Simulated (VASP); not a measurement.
# Li2BrCl: structure and properties in VASP, part 3 of 4

Aim: relax Li2BrCl, then compute properties on the relaxed cell. The cell is invented: it takes the structure of a Materials Project entry for Na2BrCl (space group 166 there), with some of its atoms replaced by other elements, volume scaled by an estimate. It may not be a known or stable phase.

VASP 6.6.1, plane waves and PAW; the level of theory is named at each step.

So far, gap on the k-mesh (eV): step 2 (rough relaxation of the start cell) 5.49; step 3 (full relaxation (r2SCAN-L)) 5.63. The relaxed cell has a = 3.710, c = 18.543 Å (conventional setting).

## (4) Density, ELF and potential (r2SCAN-L)

Level of this step: r2SCAN-L; plane waves and PAW (Br, Cl, Li_sv); invented cell (VASP).

A single point on the relaxed cell gives a clean self-consistent state, with density, ELF and potential written out.

Contents of INCAR:

```
SYSTEM = Li2BrCl
PREC = Accurate
ENCUT = 650
EDIFF = 1E-06
NELM = 100
ISMEAR = -1
SIGMA = 0.05
LREAL = .FALSE.
ALGO = Normal
METAGGA = R2SCANL
LASPH = .TRUE.
NBANDS = 16
LORBIT = 11
LWAVE = .FALSE.
LCHARG = .TRUE.
ISIF = 2
LELF = .TRUE.
LVHAR = .TRUE.
```

Contents of POSCAR:

```
Li2BrCl
1.0
    1.8551245442      1.0710563866      6.1810384943
   -1.8551245442      1.0710563866      6.1810384943
    0.0000000000     -2.1421127732      6.1810384943
Br Cl Li
1 1 2
Direct
    0.5000000000      0.5000000000      0.5000000000
    0.0000000000      0.0000000000      0.0000000000
    0.2545333708      0.2545333708      0.2545333708
    0.7454666292      0.7454666292      0.7454666292
```

Contents of KPOINTS:

```
Automatic mesh
0
Gamma
7 7 7
0 0 0
```

PAW data sets: Br, Cl and Li_sv (PBE family, release 64).

The run is started by

```console
$ mpirun -np 2 vasp_std
```

What it wrote:

```text
[banner, memory and clock lines left out]
running    2 mpi-ranks, on    1 nodes
 distrk:  each k-point on    2 cores,    1 groups
 distr:  one band on    1 cores,    2 groups

 POSCAR found type information on POSCAR BrClLi
 POSCAR found :  3 types and       4 ions
 [... a notice as in an earlier step ...]

 LDA part: xc-table for (None), standard interpolation
 POSCAR, INCAR and KPOINTS ok, starting setup
 FFT: planning ... GRIDC
 FFT: planning ... GRID_SOFT
 FFT: planning ... GRID
 WAVECAR not read
 entering main loop
       N       E                     dE             d eps       ncg     rms          rms(c)
DAV:   1     0.823091596392E+02    0.82309E+02   -0.10222E+04  1408   0.141E+03
DAV:   2    -0.479681569902E+02   -0.13028E+03   -0.12482E+03  1800   0.274E+02
DAV:   3    -0.614881132740E+02   -0.13520E+02   -0.13469E+02  2704   0.707E+01
DAV:   4    -0.618672779946E+02   -0.37916E+00   -0.37901E+00  1832   0.138E+01
DAV:   5    -0.618893042551E+02   -0.22026E-01   -0.22026E-01  2384   0.244E+00    0.290E+00
DAV:   6    -0.617422552857E+02    0.14705E+00   -0.49117E-01  1600   0.571E+00    0.185E+00
DAV:   7    -0.617592785679E+02   -0.17023E-01   -0.22978E-01  1856   0.445E+00    0.123E+00
DAV:   8    -0.617903334336E+02   -0.31055E-01   -0.10941E-01  1456   0.496E+00    0.150E-01
DAV:   9    -0.617924715389E+02   -0.21381E-02   -0.43897E-03  2096   0.871E-01    0.942E-02
DAV:  10    -0.617956406249E+02   -0.31691E-02   -0.89724E-03  1496   0.146E+00    0.469E-02
DAV:  11    -0.617962881933E+02   -0.64757E-03   -0.11281E-03  1776   0.531E-01    0.229E-02
DAV:  12    -0.617967573277E+02   -0.46913E-03   -0.16065E-03  1552   0.614E-01    0.639E-03
DAV:  13    -0.617968306911E+02   -0.73363E-04   -0.12002E-04  2048   0.171E-01    0.643E-03
DAV:  14    -0.617968875132E+02   -0.56822E-04   -0.15648E-04  1536   0.192E-01    0.319E-03
DAV:  15    -0.617969402754E+02   -0.52762E-04   -0.36322E-04  1520   0.300E-01    0.318E-03
DAV:  16    -0.617969473032E+02   -0.70278E-05   -0.22525E-05  1800   0.772E-02    0.865E-04
DAV:  17    -0.617969559949E+02   -0.86917E-05   -0.86168E-05  1504   0.150E-01    0.191E-03
DAV:  18    -0.617969582140E+02   -0.22191E-05   -0.10572E-05  1616   0.542E-02    0.828E-04
DAV:  19    -0.617969597175E+02   -0.15034E-05   -0.10437E-05  1528   0.538E-02    0.477E-04
DAV:  20    -0.617969603571E+02   -0.63964E-06   -0.57073E-06  1496   0.399E-02
   1 F= -.61796960E+02 E0= -.61796960E+02  d E =-.571487E-11
```

Run time: 3.7 min. Hardware: 2 MPI ranks of AMD EPYC 7R43, shared host; peak memory 0.56 GiB.

Parts of OUTCAR (step 4):

```text
  LATTYP: Found a trigonal (rhomboedric) cell.
 ALAT       =     6.5417035798
 COS(alpha) =     0.8391598699

The static configuration has the point symmetry D_3d.

 Found     44 irreducible k-points:

   dimension x,y,z NGX =    54 NGY =   54 NGZ =   54
   dimension x,y,z NGXF=   108 NGYF=  108 NGZF=  108

   ENCUT  =  650.0 eV  47.77 Ry    6.91 a.u.  13.60 13.60 13.60*2*pi/ulx,y,z

   NELECT =      20.0000    total number of electrons

 E-fermi :   2.1359

 k-point     1 :       0.0000    0.0000    0.0000
  band No.  band energies     occupation
    ...
      6      -0.2930      2.00000
      7      -0.2930      2.00000
      8       0.3036      2.00000
      9       0.9539      2.00000
     10       0.9539      2.00000
     11       6.5905      0.00000
     12       7.3120      0.00000
     13       9.7894      0.00000
     14       9.7894      0.00000
     15      11.7256      0.00000
    ...

 k-point     2 :       0.1429    0.0000   -0.0000
  band No.  band energies     occupation
    ...
      6      -0.7682      2.00000
      7      -0.3937      2.00000
      8       0.2394      2.00000
      9       0.2691      2.00000
     10       0.8023      2.00000
     11       7.1622      0.00000
     12       8.0826      0.00000
     13       9.7559      0.00000
     14      10.2112      0.00000
     15      11.1362      0.00000
    ...

  Total        0.0112759      0.0112759     -0.3897783      0.0000000      0.0000000     -0.0000000
  in kB        0.2451675      0.2451674     -8.4748140      0.0000000      0.0000000     -0.0000000
  external PRESSURE =      -2.6614930 kB  Pullay stress =       0.0000000 kB

  energy-cutoff  :      650.00
  volume of cell :       73.69
      direct lattice vectors                 reciprocal lattice vectors
     1.855124544  1.071056387  6.181038494     0.269523683  0.155609610  0.053928370
    -1.855124544  1.071056387  6.181038494    -0.269523683  0.155609610  0.053928370
     0.000000000 -2.142112773  6.181038494     0.000000000 -0.311219220  0.053928370

 POSITION                                       TOTAL-FORCE (eV/Angst)
 -----------------------------------------------------------------------------------
      0.00000      0.00000      9.27156         0.000000      0.000000      0.000000
      0.00000      0.00000      0.00000        -0.000000     -0.000000      0.000000
      0.00000      0.00000      4.71984        -0.000000     -0.000000     -0.062768
      0.00000      0.00000     13.82327        -0.000000     -0.000000      0.062768
 -----------------------------------------------------------------------------------
    total drift:                               -0.000000     -0.000000      0.000000

  FREE ENERGIE OF THE ION-ELECTRON SYSTEM (eV)
  ---------------------------------------------------
  free  energy   TOTEN  =       -61.7969603571 eV

  energy  without entropy=      -61.7969603571  energy(sigma->0) =      -61.79696036

 total charge
# of ion       s       p       d       tot
------------------------------------------
    1        1.615   3.342   0.005   4.963
    2        1.596   3.598   0.000   5.194
    3        2.003   0.015   0.000   2.017
    4        2.003   0.015   0.000   2.017
--------------------------------------------------
tot          7.217   6.969   0.005  14.191

[... 2 parts as in an earlier step ...]

[... 7 further parts left out ...]
```

Numbers from this step:

```yaml
scf_cycles: 20
free_energy_toten: -61.7970 eV
fermi_energy: 2.136 eV
pressure: -0.2661 GPa
gap_on_the_k_mesh: 5.637 eV
least_direct_gap_on_the_k_mesh: 5.637 eV
```

Valence electrons inside each PAW sphere by angular momentum. Sphere charges, by row:

```csv
atom,s (e),p (e),d (e),tot (e)
Br1,1.615,3.342,0.005,4.963
Cl2,1.596,3.598,0,5.194
Li3,2.003,0.015,0,2.017
Li4,2.003,0.015,0,2.017
```

Force by atom:

```csv
atom,x (eV/Å),y (eV/Å),z (eV/Å),size
Br1,0.0000,0.0000,0.0000,0.0000
Cl2,0.0000,0.0000,0.0000,0.0000
Li3,0.0000,0.0000,-0.0628,0.0628
Li4,0.0000,0.0000,0.0628,0.0628
```

ELF in the ac plane of the conventional cell at fractional y = 0.000, with atoms of Br and Cl and Li within 0.2 Å of it. It is the smooth field of the valence electrons, not physical close to the nuclei.

Ten even steps from '0' (0.15 × 1e-1) to '9' (8.71 × 1e-1), each cell a mean:
```
79998400168998
66542000012466
00012455542000
00147899986300
00147888886300
75101233221026
76101233321036
00036888875200
00025788874100
11101122210011
98875200035788
68999610279997
89998510279998
87653100024677
00001333321000
00036899875200
00036788875200
98100111110048
43013444432014
00147899986300
00136899985200
00001333321000
88753100024678
68998510269997
```
Columns run along a (3.7 Å), rows up along c (18.5 Å), edges of the conventional cell, whose origin can differ from the input's. Atoms in or near the plane, at fractional coordinates: Br at (0.00, 0.50), Cl at (0.00, 0.00), Li at (0.00, 0.25), Li at (0.00, 0.75).

Electrostatic potential energy in the ac plane of the conventional cell at fractional y = 0.000, with atoms of Br and Cl and Li within 0.2 Å of it. With pseudopotentials it is smooth inside the atoms' cores, unlike the true potential.

Ten even steps from '_' (-50 eV) to '@' (5 eV), each cell a mean:
```
....==%%@@@@@@@@@@@@@@##--..
@@@@@@@@@@@@@@@@@@@@@@@@@@@@
@@@@@@@@@@@@@@@@@@@@@@@@@@@@
@@@@@@@@@@@@@@@@@@@@@@@@@@@@
@@@@@@@@@@@@@@@@@@@@@@@@@@@@
--++%%%%@@@@@@@@@@@@@@%%##==
--++%%%%@@@@@@@@@@@@@@%%##==
@@@@@@@@@@@@@@@@@@@@@@@@@@@@
@@@@@@@@@@@@@@@@@@@@@@@@@@@@
@@@@@@@@@@@@@@@@@@@@@@@@@@@@
##%%@@@@@@@@@@@@@@@@@@@@%%##
..__::**@@@@@@@@@@@@%%==____
....--##@@@@@@@@@@@@%%**::..
@@@@@@@@@@@@@@@@@@@@@@@@@@@@
@@@@@@@@@@@@@@@@@@@@@@@@@@@@
@@@@@@@@@@@@@@@@@@@@@@@@@@@@
%%@@@@@@@@@@@@@@@@@@@@@@@@@@
..==##%%@@@@@@@@@@@@@@%%**::
++**%%@@@@@@@@@@@@@@@@%%%%**
@@@@@@@@@@@@@@@@@@@@@@@@@@@@
@@@@@@@@@@@@@@@@@@@@@@@@@@@@
@@@@@@@@@@@@@@@@@@@@@@@@@@@@
%%%%@@@@@@@@@@@@@@@@@@@@@@%%
____::##@@@@@@@@@@@@@@**..__
```
Columns run along a (3.7 Å; values clipped at the 3rd and 97th percentile), rows up along c (18.5 Å), edges of the conventional cell, whose origin can differ from the input's. Atoms in or near the plane, at fractional coordinates: Br at (0.00, 0.50), Cl at (0.00, 0.00), Li at (0.00, 0.25), Li at (0.00, 0.75).

Valence density in the ac plane of the conventional cell at fractional y = 0.000, with atoms of Br and Cl and Li within 0.2 Å of it. It is the smooth field of the valence electrons, not physical close to the nuclei.

Values in units of 1e0 e/Å³, 24 rows by 14 columns, each cell a mean:
```
1.2 1.4 1.2 0.6 0.3 0.1 0.1 0.0 0.1 0.2 0.4 0.8 1.3 1.4
0.3 0.3 0.2 0.1 0.1 0.0 0.0 0.0 0.0 0.1 0.1 0.1 0.2 0.3
0.0 0.0 0.0 0.1 0.1 0.1 0.1 0.1 0.1 0.1 0.1 0.0 0.0 0.0
0.0 0.0 0.1 0.1 0.2 0.3 0.4 0.4 0.4 0.3 0.2 0.1 0.1 0.0
0.0 0.0 0.1 0.1 0.2 0.3 0.3 0.3 0.3 0.2 0.2 0.1 0.1 0.0
3.6 1.7 0.2 0.1 0.1 0.1 0.1 0.1 0.1 0.1 0.1 0.1 0.6 2.4
3.6 1.7 0.2 0.1 0.1 0.1 0.1 0.1 0.1 0.1 0.1 0.1 0.6 2.4
0.0 0.0 0.1 0.1 0.2 0.2 0.3 0.3 0.3 0.2 0.1 0.1 0.0 0.0
0.0 0.0 0.0 0.1 0.1 0.2 0.3 0.3 0.3 0.2 0.1 0.1 0.0 0.0
0.1 0.0 0.0 0.0 0.1 0.1 0.1 0.1 0.1 0.1 0.0 0.0 0.0 0.1
0.6 0.5 0.4 0.2 0.1 0.1 0.0 0.0 0.0 0.1 0.2 0.3 0.4 0.5
0.3 0.8 1.1 0.8 0.4 0.2 0.1 0.1 0.1 0.2 0.5 0.9 1.1 0.6
0.7 0.9 1.0 0.7 0.3 0.1 0.1 0.1 0.1 0.2 0.4 0.8 1.0 0.8
0.4 0.3 0.2 0.2 0.1 0.1 0.0 0.0 0.0 0.1 0.1 0.2 0.3 0.3
0.0 0.0 0.0 0.0 0.1 0.1 0.1 0.1 0.1 0.1 0.1 0.0 0.0 0.0
0.0 0.0 0.0 0.1 0.2 0.3 0.3 0.4 0.3 0.2 0.1 0.1 0.0 0.0
0.0 0.0 0.1 0.1 0.1 0.2 0.3 0.3 0.3 0.2 0.1 0.1 0.0 0.0
5.4 2.6 0.3 0.1 0.1 0.1 0.1 0.1 0.1 0.1 0.0 0.1 0.9 3.7
1.8 0.8 0.1 0.1 0.1 0.1 0.1 0.1 0.1 0.1 0.1 0.1 0.3 1.2
0.0 0.0 0.1 0.1 0.2 0.3 0.4 0.4 0.4 0.3 0.2 0.1 0.1 0.0
0.0 0.0 0.1 0.1 0.2 0.3 0.3 0.4 0.3 0.2 0.1 0.1 0.0 0.0
0.0 0.0 0.0 0.0 0.1 0.1 0.1 0.1 0.1 0.1 0.1 0.0 0.0 0.0
0.6 0.5 0.3 0.2 0.1 0.1 0.0 0.0 0.0 0.1 0.1 0.2 0.4 0.5
1.0 1.4 1.4 0.8 0.3 0.1 0.1 0.0 0.1 0.2 0.5 1.0 1.5 1.3
```
Columns run along a (3.7 Å), rows up along c (18.5 Å), edges of the conventional cell, whose origin can differ from the input's. Atoms in or near the plane, at fractional coordinates: Br at (0.00, 0.50), Cl at (0.00, 0.00), Li at (0.00, 0.25), Li at (0.00, 0.75).

In this run the pressure is -0.27 GPa, with stress components up to 0.85 GPa and forces up to 0.063 eV/Å, so either the cell is not fully relaxed at these settings or the loop stopped before the stress settled.

## (5) Band structure (r2SCAN-L)

Levels along the symmetry lines show where the bands peak and cross; KPOINTS_OPT computes them in the converged potential.

Changes to INCAR since step 4:

```diff
@@ -11,8 +11,6 @@
 LASPH = .TRUE.
-NBANDS = 16
+NBANDS = 24
 LORBIT = 11
 LWAVE = .FALSE.
-LCHARG = .TRUE.
-ISIF = 2
-LELF = .TRUE.
-LVHAR = .TRUE.
+LCHARG = .FALSE.
+KPAR = 2
```

POSCAR is that of step 4.

KPOINTS is that of step 4.

Contents of KPOINTS_OPT:

```
Line mode
16
Line-mode
Reciprocal
  0.00000000   0.00000000   0.00000000 GAMMA
  0.50000000   0.00000000   0.00000000 L

  0.50000000   0.00000000   0.00000000 L
  0.50000000   0.18668420  -0.18668420 B1

  0.81331580   0.50000000   0.18668420 B
  0.50000000   0.50000000   0.50000000 Z

  0.50000000   0.50000000   0.50000000 Z
  0.00000000   0.00000000   0.00000000 GAMMA

  0.00000000   0.00000000   0.00000000 GAMMA
  0.34334210   0.00000000  -0.34334210 X

  0.65665790   0.34334210   0.00000000 Q
  0.50000000   0.50000000   0.00000000 F

  0.50000000   0.50000000   0.00000000 F
  0.65665790   0.65665790   0.18668420 P1

  0.65665790   0.65665790   0.18668420 P1
  0.50000000   0.50000000   0.50000000 Z

  0.50000000   0.00000000   0.00000000 L
  0.81331580   0.34334210   0.34334210 P
```

The run is started by

```console
$ mpirun -np 2 vasp_std
```

What it wrote:

```text
[... set-up lines as in an earlier step ...]
 entering main loop
       N       E                     dE             d eps       ncg     rms          rms(c)
DAV:   1     0.793065543995E+02    0.79307E+02   -0.91554E+03  2112   0.929E+02
DAV:   2    -0.476033203285E+02   -0.12691E+03   -0.11942E+03  2584   0.210E+02
DAV:   3    -0.615249982079E+02   -0.13922E+02   -0.13798E+02  3800   0.535E+01
DAV:   4    -0.618785984496E+02   -0.35360E+00   -0.35324E+00  2704   0.980E+00
DAV:   5    -0.618893555073E+02   -0.10757E-01   -0.10757E-01  3176   0.142E+00    0.290E+00
DAV:   6    -0.617425156896E+02    0.14684E+00   -0.34825E-01  2544   0.379E+00    0.179E+00
DAV:   7    -0.617606901341E+02   -0.18174E-01   -0.19358E-01  2304   0.300E+00    0.122E+00
DAV:   8    -0.617918961220E+02   -0.31206E-01   -0.11566E-01  2136   0.353E+00    0.196E-01
DAV:   9    -0.617927390789E+02   -0.84296E-03   -0.27844E-03  3480   0.447E-01    0.876E-02
DAV:  10    -0.617946708816E+02   -0.19318E-02   -0.29924E-03  2184   0.562E-01    0.449E-02
DAV:  11    -0.617959586354E+02   -0.12878E-02   -0.24785E-03  2352   0.530E-01    0.263E-02
DAV:  12    -0.617968161646E+02   -0.85753E-03   -0.40826E-03  2216   0.675E-01    0.828E-03
DAV:  13    -0.617968397697E+02   -0.23605E-04   -0.38097E-05  2976   0.638E-02    0.630E-03
DAV:  14    -0.617969212842E+02   -0.81514E-04   -0.45055E-04  2224   0.217E-01    0.237E-03
DAV:  15    -0.617969409364E+02   -0.19652E-04   -0.83702E-05  2384   0.981E-02    0.217E-03
DAV:  16    -0.617969508549E+02   -0.99185E-05   -0.58914E-05  2184   0.832E-02    0.114E-03
DAV:  17    -0.617969558506E+02   -0.49956E-05   -0.36612E-05  2272   0.656E-02    0.772E-04
DAV:  18    -0.617969591833E+02   -0.33327E-05   -0.25578E-05  2216   0.562E-02    0.295E-04
DAV:  19    -0.617969601761E+02   -0.99283E-06   -0.73707E-06  2408   0.302E-02
   1 F= -.61796960E+02 E0= -.61796960E+02  d E =-.528914E-11
 Start KPOINTS_OPT (optional k-point list driver)
k-point batch [1-44\144]
       N       E                     dE             ncg
DAV:   1    -0.435802591639E+04   -0.29575E+05     2112
DAV:   2    -0.987575139359E+04   -0.55177E+04     2528
DAV:   3    -0.104827347544E+05   -0.60698E+03     3728
DAV:   4    -0.104985221977E+05   -0.15787E+02     2728
DAV:   5    -0.104990109090E+05   -0.48871E+00     3008
DAV:   6    -0.104990198718E+05   -0.89628E-02     2808
DAV:   7    -0.104990201832E+05   -0.31149E-03     3088
DAV:   8    -0.104990201866E+05   -0.33336E-05     2224
DAV:   9    -0.104990201867E+05   -0.15253E-06     1960
[...]
k-point batch [133-144\144]
       N       E                     dE             ncg
DAV:   1     0.178276301298E+05   -0.10417E+05      576
DAV:   2     0.163426287610E+05   -0.14850E+04      696
DAV:   3     0.161826538473E+05   -0.15997E+03     1128
DAV:   4     0.161789169030E+05   -0.37369E+01      696
DAV:   5     0.161788136288E+05   -0.10327E+00      912
DAV:   6     0.161788127307E+05   -0.89810E-03      712
DAV:   7     0.161788127011E+05   -0.29581E-04      912
DAV:   8     0.161788127000E+05   -0.10987E-05      576
DAV:   9     0.161788127000E+05   -0.43638E-07      576
```

Elapsed: 10 min, on 2 MPI ranks; peak memory 0.9 GiB; 21 min of CPU time.

From OUTCAR (step 5):

```text
   k-points           NKPTS =     44   k-points in BZ     NKDIM =     44   number of bands    NBANDS=     24

   NELECT =      20.0000    total number of electrons

 E-fermi :   2.1399

 k-point     2 :       0.1429    0.0000   -0.0000
  band No.  band energies     occupation
    ...
      6      -0.7682      2.00000
      7      -0.3937      2.00000
      8       0.2394      2.00000
      9       0.2691      2.00000
     10       0.8023      2.00000
     11       7.1621      0.00000
     12       8.0826      0.00000
     13       9.7559      0.00000
     14      10.2111      0.00000
     15      11.1363      0.00000
    ...

  Total        0.0111423      0.0111423     -0.3898787      0.0000000      0.0000000      0.0000000
  in kB        0.2422636      0.2422635     -8.4769963      0.0000000      0.0000000      0.0000000
  external PRESSURE =      -2.6641564 kB  Pullay stress =       0.0000000 kB

 POSITION                                       TOTAL-FORCE (eV/Angst)
 -----------------------------------------------------------------------------------
      0.00000      0.00000      9.27156         0.000000     -0.000000      0.000000
      0.00000      0.00000      0.00000        -0.000000      0.000000      0.000000
      0.00000      0.00000      4.71984        -0.000000      0.000000     -0.062776
      0.00000      0.00000     13.82327        -0.000000      0.000000      0.062776
 -----------------------------------------------------------------------------------
    total drift:                               -0.000000     -0.000000      0.000000

  FREE ENERGIE OF THE ION-ELECTRON SYSTEM (eV)
  ---------------------------------------------------
  free  energy   TOTEN  =       -61.7969601761 eV

  energy  without entropy=      -61.7969601761  energy(sigma->0) =      -61.79696018

[... 12 parts as in an earlier step ...]

[... 4 further parts left out ...]
```

Spin-orbit coupling is off here; it would split degenerate levels, and it lifts a valence top of Br p states by about 0.1 eV.

This step gave:

```yaml
scf_cycles: 19
bands: 24
fermi_energy: 2.140 eV
pressure: -0.2664 GPa
least_gap_on_mesh_and_path: 5.637 eV
least_direct_gap_on_mesh_and_path: 5.637 eV
```

The electronic bands at the labelled points (eV, zero at the valence-band top; v1 is the highest filled band, c1 the lowest empty one):

```csv
point,v4,v3,v2,v1,c1,c2,c3,c4
Γ,-1.25,-0.65,0.00,0.00,5.64,6.36,8.84,8.84
0.47 of the way,-1.48,-1.46,-0.84,-0.35,6.87,7.56,9.18,9.54
L,-2.16,-1.74,-1.56,-0.72,7.38,7.48,8.38,9.16
0.53 of the way,-2.41,-2.34,-1.23,-1.19,8.12,8.23,8.56,8.74
B1,-2.57,-1.97,-1.46,-1.10,7.35,7.50,8.92,9.63
jump to B,-2.57,-1.97,-1.46,-1.10,7.35,7.50,8.92,9.63
0.47 of the way,-1.79,-1.39,-1.29,-0.64,7.86,7.86,8.55,8.67
Z,-1.24,-1.24,-0.02,-0.02,6.45,6.89,9.81,9.81
0.47 of the way,-1.24,-1.22,-0.01,-0.01,6.10,6.61,9.16,9.16
Γ,-1.25,-0.65,0.00,0.00,5.64,6.36,8.84,8.84
0.47 of the way,-1.74,-1.69,-0.91,-0.47,7.02,8.36,8.56,9.47
X,-2.70,-2.02,-1.45,-1.10,7.27,7.94,8.42,9.78
jump to Q,-2.70,-2.02,-1.45,-1.10,7.27,7.94,8.42,9.78
0.47 of the way,-2.20,-1.64,-1.17,-0.93,6.81,7.13,8.43,8.56
F,-1.84,-1.76,-0.81,-0.55,6.10,6.97,7.49,8.63
0.47 of the way,-1.83,-1.77,-0.86,-0.56,6.18,7.00,7.52,8.61
P1,-1.81,-1.79,-1.04,-0.59,6.45,7.10,7.63,8.58
0.47 of the way,-1.55,-1.48,-1.27,-0.32,7.29,7.90,8.45,8.90
Z,-1.24,-1.24,-0.02,-0.02,6.45,6.89,9.81,9.81
jump to L,-2.16,-1.74,-1.56,-0.72,7.38,7.48,8.38,9.16
0.47 of the way,-2.02,-1.76,-1.40,-0.68,7.13,7.33,8.15,8.63
P,-1.81,-1.79,-1.04,-0.59,6.45,7.10,7.63,8.58
```

Of the projections kept (Br, Cl, Li), the largest for each band there; the rest of the weight can lie on other orbitals:

```csv
point,v4,v3,v2,v1,c1,c2,c3,c4
Γ,Cl 0.99,Br 0.53,Br 0.99,Br 0.99,Cl 0.52,Br 0.76,Br 0.50,Br 0.50
L,Cl 0.99,Cl 1.00,Br 0.99,Br 1.00,Br 0.66,Li 0.50,Br 0.41,Br 0.61
B1,Cl 0.94,Br 0.98,Cl 0.60,Br 0.82,Br 0.48,Br 0.47,Cl 0.43,Br 0.67
B,Cl 0.94,Br 0.98,Cl 0.60,Br 0.82,Br 0.48,Br 0.47,Cl 0.43,Br 0.67
Z,Cl 1.00,Cl 1.00,Br 1.00,Br 1.00,Cl 0.59,Br 0.68,Li 0.88,Li 0.88
Γ,Cl 0.99,Br 0.53,Br 0.99,Br 0.99,Cl 0.52,Br 0.76,Br 0.50,Br 0.50
```

Force by atom:

```csv
atom,x (eV/Å),y (eV/Å),z (eV/Å),size
Br1,0.0000,0.0000,0.0000,0.0000
Cl2,0.0000,0.0000,0.0000,0.0000
Li3,0.0000,0.0000,-0.0628,0.0628
Li4,0.0000,0.0000,0.0628,0.0628
```

The path finds the gap of the mesh within 0.02 eV, so the mesh comes close to both band edges.

[end of part 3 of 4]

[Lines on the potential files, build, host, timing and source positions are cut from VASP's logs without a mark.]

[Logs are printed without paths, hosts, clocks, repeated set-up lines and the standing remarks that a program may print on its own settings, such as how far it seeks lower states.]

[Hosts, paths, dates, database ids (printed as entryN), source tags and the programs' standing remarks are cut or masked in the printed files.]

[A measured line is paired with the nearest computed mode of its activity, which favours agreement.]

[In band tables of VASP the shares of atoms and orbitals are scaled to a sum of 1 inside the atoms' spheres.]
